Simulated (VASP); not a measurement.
# SrC2 (I4/mmm) in VASP: further runs, part 2 of 3

VASP 6.6.1.

### Step 4. Single point, PBEsol

This run uses another cell than the first one, of 19.85 Å³/atom.

INCAR

```
PREC     = Accurate       # precision mode
ENCUT    = 520            # plane-wave cutoff, eV
EDIFF    = 1E-7           # SCF threshold, eV
ISMEAR   = 0              # smearing method
SIGMA    = 0.01           # smearing width, eV
LREAL    = False          # projectors in reciprocal space
LASPH    = True           # aspherical terms in the spheres
NELM     = 100            # most SCF steps
ALGO     = Normal         # electronic algorithm
ISIF     = 2              # what is computed and relaxed
LWAVE    = False          # write WAVECAR
LCHARG   = False          # write CHGCAR
GGA      = PS             # functional
NBANDS   = 16             # bands
```

KPOINTS

```
regular mesh
0
Gamma
  6 6 6
```

POSCAR

```
SrC2
1.0
   -2.0842208676      2.0842208676      3.4275182631
    2.0842208676     -2.0842208676      3.4275182631
    2.0842208676      2.0842208676     -3.4275182631
Sr C
1 2
Direct
    0.0000000000      0.0000000000      0.0000000000
    0.4120000000      0.4120000000      0.0000000000
    0.5880000000      0.5880000000      0.0000000000
```

Potentials or basis: VASP PAW PBE potentials, release 64 (Sr_sv, C).

On the command line:

```
cat potpaw_PBE.64/Sr_sv/POTCAR potpaw_PBE.64/C/POTCAR > POTCAR
mpirun -np 1 vasp_std > vasp.out
```

OUTCAR:

```text
PREC = Accurate
   ENCUT = 520
   EDIFF = 1E-7
   ISMEAR = 0
   LREAL = False
   LASPH = True
   NELM = 100
   ISIF = 2
   GGA = PS

 ion  position               nearest neighbor table
   1  0.000  0.000  0.000-   2 2.82   3 2.82   3 3.01   2 3.01   3 3.01   3 3.01   3 3.01   2 3.01
                             2 3.01   2 3.01
   2  0.412  0.412  0.000-   3 1.21   1 2.82   1 3.01   1 3.01   1 3.01   1 3.01
   3  0.588  0.588  0.000-   2 1.21   1 2.82   1 3.01   1 3.01   1 3.01   1 3.01

  LATTYP: Found a body centered tetragonal cell.
 ALAT       =     4.1684417352
 C/A-ratio  =     1.6445081788

  Lattice vectors:

 A1 = (  -2.0842208676,   2.0842208676,   3.4275182631)
 A2 = (   2.0842208676,  -2.0842208676,   3.4275182631)
 A3 = (   2.0842208676,   2.0842208676,  -3.4275182631)

Analysis of symmetry for initial positions (statically):
=====================================================================
 Subroutine PRICEL returns:
 Original cell was already a primitive cell.

 Routine SETGRP: Setting up the symmetry group for a
 body centered tetragonal supercell.

 Subroutine GETGRP returns: Found 16 space group operations
 (whereof 16 operations were pure point group operations)
 out of a pool of 16 trial point group operations.

The static configuration has the point symmetry D_4h.

Analysis of symmetry for dynamics (positions and initial velocities):
=====================================================================
 Subroutine PRICEL returns:
 Original cell was already a primitive cell.

 Routine SETGRP: Setting up the symmetry group for a
 body centered tetragonal supercell.

 Subroutine GETGRP returns: Found 16 space group operations
 (whereof 16 operations were pure point group operations)
 out of a pool of 16 trial point group operations.

The dynamic configuration has the point symmetry D_4h.

 Subroutine INISYM returns: Found 16 space group operations
 (whereof 16 operations are pure point group operations),
 and found     1 'primitive' translations

----------------------------------------------------------------------------------------

                                     Primitive cell

  volume of cell :      59.5562

  direct lattice vectors                    reciprocal lattice vectors
    -2.084220868  2.084220868  3.427518263     0.000000000  0.239897800  0.145878143
     2.084220868 -2.084220868  3.427518263     0.239897800  0.000000000  0.145878143
     2.084220868  2.084220868 -3.427518263     0.239897800  0.239897800  0.000000000

  length of vectors
     4.520601143  4.520601143  4.520601143     0.280769277  0.280769277  0.339266722

  position of ions in fractional coordinates (direct lattice)
     0.000000000  0.000000000  0.000000000
     0.412000000  0.412000000  0.000000000
     0.588000000  0.588000000  0.000000000

  ion indices of the primitive-cell ions
   primitive index   ion index
                 1           1
                 2           2
                 3           3

----------------------------------------------------------------------------------------

 KPOINTS: regular mesh

Automatic generation of k-mesh.
 Grid dimensions read from file:
 generate k-points for:    6    6    6

 Generating k-lattice:

  Cartesian coordinates                     Fractional coordinates (reciprocal lattice)
     0.000000000  0.039982967  0.024313024     0.166666667  0.000000000 -0.000000000
     0.039982967  0.000000000  0.024313024     0.000000000  0.166666667 -0.000000000
     0.039982967  0.039982967  0.000000000     0.000000000  0.000000000  0.166666667

  Length of vectors
     0.046794880  0.046794880  0.056544454

  Shift w.r.t. Gamma in fractional coordinates (k-lattice)
     0.000000000  0.000000000  0.000000000

 Subroutine IBZKPT returns following result:
 ===========================================

 Found     30 irreducible k-points:

 Following reciprocal coordinates:
            Coordinates               Weight
  0.000000  0.000000  0.000000      1.000000
  0.166667 -0.000000  0.000000      8.000000
  0.333333 -0.000000  0.000000      8.000000
  0.500000 -0.000000  0.000000      4.000000
  0.166667  0.166667  0.000000      8.000000
  0.333333  0.166667  0.000000     16.000000
[... 16 lines left out ...]
 -0.333333 -0.333333  0.166667      8.000000
 -0.166667 -0.333333  0.166667      8.000000
 [... further k-points ...]
   k-points           NKPTS =     30   k-points in BZ     NKDIM =     30   number of bands    NBANDS=     16
   number of dos      NEDOS =    301   number of ions     NIONS =      3
   total plane-waves  NPLWV =  46656
   dimension x,y,z NGX =    36 NGY =   36 NGZ =   36
   dimension x,y,z NGXF=    72 NGYF=   72 NGZF=   72
   ions per type =               1   2
   NGX,Y,Z   is equivalent  to a cutoff of  13.24, 13.24, 13.24 a.u.
   NGXF,Y,Z  is equivalent  to a cutoff of  26.48, 26.48, 26.48 a.u.
 SYSTEM =  unknown system
   PREC   = accura    normal or accurate (medium, high low for compatibility)
   ISTART =      0    job   : 0-new  1-cont  2-samecut
   ICHARG =      2    charge: 1-file 2-atom 10-const
   ISPIN  =      1    spin polarized calculation?
   LNONCOLLINEAR =      F non collinear calculations
   LSORBIT =      F    spin-orbit coupling
   LASPH  =      T    aspherical Exc in radial PAW
   ENCUT  =  520.0 eV  38.22 Ry    6.18 a.u.   8.41  8.41  8.41*2*pi/ulx,y,z
   NELM   =    100;   NELMIN=  2; NELMDL= -5     # of ELM steps
   EDIFF  = 0.1E-06   stopping-criterion for ELM
   LREAL  =      F    real-space projection
   EDIFFG = 0.1E-05   stopping-criterion for IOM
   NSW    =      0    number of steps for IOM
   IBRION =     -1    ionic relax: 0-MD 1-quasi-New 2-CG
   NFREE  =      0    steps in history (QN), initial steepest desc. (CG)
   ISIF   =      2    stress and relaxation
   ISYM   =      2    0-nonsym 1-usesym 2-fastsym
   POTIM  = 0.5000    time-step for ionic-motion
   TEBEG  =    0.0;   TEEND  =   0.0 temperature during run
   PSTRESS=    0.0 pullay stress
   NELECT =      18.0000    total number of electrons
   NUPDOWN=      -1.0000    fix difference up-down
   EMIN   =  10.00;   EMAX   =-10.00  energy-range for DOS
   EFERMI =   0.00;   METHOD = LEGACY
   ISMEAR =     0;   SIGMA  =   0.01  broadening in eV -4-tet -1-fermi 0-gaus
   EFERMI_NEDOS =   21; number of points for ismear=-14 and -15
   IALGO  =     38    algorithm
   IMIX   =      4    mixing-type and parameters
     AMIX     =   0.40;   BMIX     =  1.00
     AMIX_MAG =   1.60;   BMIX_MAG =  1.00
  volume/ion in A,a.u.               =      19.85       133.97
  Fermi-wavevector in a.u.,A,eV,Ry     =   1.098643  2.076134 16.422455  1.207016
  Thomas-Fermi vector in A             =   2.235024
   LORBIT       =      0    0 simple, 1 ext, 2 COOP (PROOUT), +10 PAW based schemes
   GGA     = PS    functional components
   LHFCALC =     F    Hartree Fock is set to
   AEXX    =    0.0000 exact exchange contribution
   IVDW    =     0    specifies the selected vdW correction
   LEPSILON=     F    determine dielectric tensor
   LRPA    =     F    only Hartree local field effects (RPA)
 non-spin polarized calculation
 Gauss-broadening in eV      SIGMA  =   0.01
  energy-cutoff  :      520.00
  volume of cell :       59.56
 maximum number of plane-waves:      1621
 NGX is ok and might be reduce to    36
   NGX = 17   NGY = 17   NGZ = 17

 number of electron      18.0000000 magnetization

 Free energy of the ion-electron system (eV)
  ---------------------------------------------------
  ext. energy  EPLUGINS =         0.00000000
  ---------------------------------------------------
  free energy    TOTEN  =       -20.64422002 eV

  energy without entropy =      -20.64422002  energy(sigma->0) =      -20.64422002

 E-fermi :   0.3934     XC(G=0):  -8.9413

 val. band max:        0.3458905557   @ k =   0.5000   0.5000   0.5000
 cond. band min:       2.2122615240   @ k =   0.5000   0.5000   0.0000
 fundamental gap:      1.8663709683
 Fermi energy:         0.3934335792

 k-point     1 :       0.0000    0.0000    0.0000
  band No.  band energies     occupation
      1     -32.9600      2.00000
      2     -14.9583      2.00000
      3     -14.9583      2.00000
      4     -14.8393      2.00000
      5     -12.1814      2.00000
      6      -1.7325      2.00000
[... 8 lines left out ...]
     15       9.3974      0.00000
     16      10.2299      0.00000
[... 419 lines left out ...]
 k-point    24 :      -0.1667   -0.3333    0.1667
  band No.  band energies     occupation
      1     -32.9529      2.00000
      2     -15.0785      2.00000
      3     -14.9726      2.00000
      4     -14.9145      2.00000
      5     -11.9983      2.00000
      6      -3.0180      2.00000
[... 8 lines left out ...]
     15       8.4908      0.00000
     16       8.9607      0.00000

 [... further k-points ...]
[... 5 lines left out ...]
  --------------------------------------------------------------------------------------
  -------------------------------------------------------------------------------------
  Total       -1.2327714     -1.2327714      4.6871205      0.0000000      0.0000000      0.0000000
  in kB      -33.1639212    -33.1639212    126.0925580      0.0000000      0.0000000      0.0000000
  external PRESSURE =      19.9215719 kB  Pullay stress =       0.0000000 kB

 VOLUME and BASIS-vectors are now :
 -----------------------------------------------------------------------------
  energy-cutoff  :      520.00
  volume of cell :       59.56
      direct lattice vectors                 reciprocal lattice vectors
    -2.084220868  2.084220868  3.427518263     0.000000000  0.239897800  0.145878143
     2.084220868 -2.084220868  3.427518263     0.239897800  0.000000000  0.145878143
     2.084220868  2.084220868 -3.427518263     0.239897800  0.239897800  0.000000000

 POSITION                                       TOTAL-FORCE (eV/Angst)
 -----------------------------------------------------------------------------------
      0.00000      0.00000      0.00000         0.000000      0.000000     -0.000000
      0.00000      0.00000      2.82428        -0.000000     -0.000000     -5.246426
      0.00000      0.00000      4.03076        -0.000000     -0.000000      5.246426
 -----------------------------------------------------------------------------------
    total drift:                                0.000000      0.000000      0.000000

  FREE ENERGIE OF THE ION-ELECTRON SYSTEM (eV)
  ---------------------------------------------------
  free  energy   TOTEN  =       -20.6442200164 eV

  energy  without entropy=      -20.6442200164  energy(sigma->0) =      -20.64422002
```

Run time: 33 s. Hardware: 1 thread of Intel Xeon Platinum 8488C (Sapphire Rapids), shared host; peak memory 0.21 GiB.

Results:

```yaml
Free_energy: -20.6442 eV
Pressure: 2.0 GPa
Largest_force: 5.246 eV/Å
Band_gap_on_the_k_mesh: 1.87 eV (least direct gap 2.58 eV)
```

Forces in eV/Å, atoms in the order of the input:
```
Sr   0.000  0.000  0.000
C    0.000  0.000 -5.246
C    0.000  0.000  5.246
```

Caveat: the stress differs along the axes, from -3 to 13 GPa; the PAW data sets were made with another functional, which shifts forces and pressure a little. A k mesh can miss the band edges.

[end of part 2 of 3]
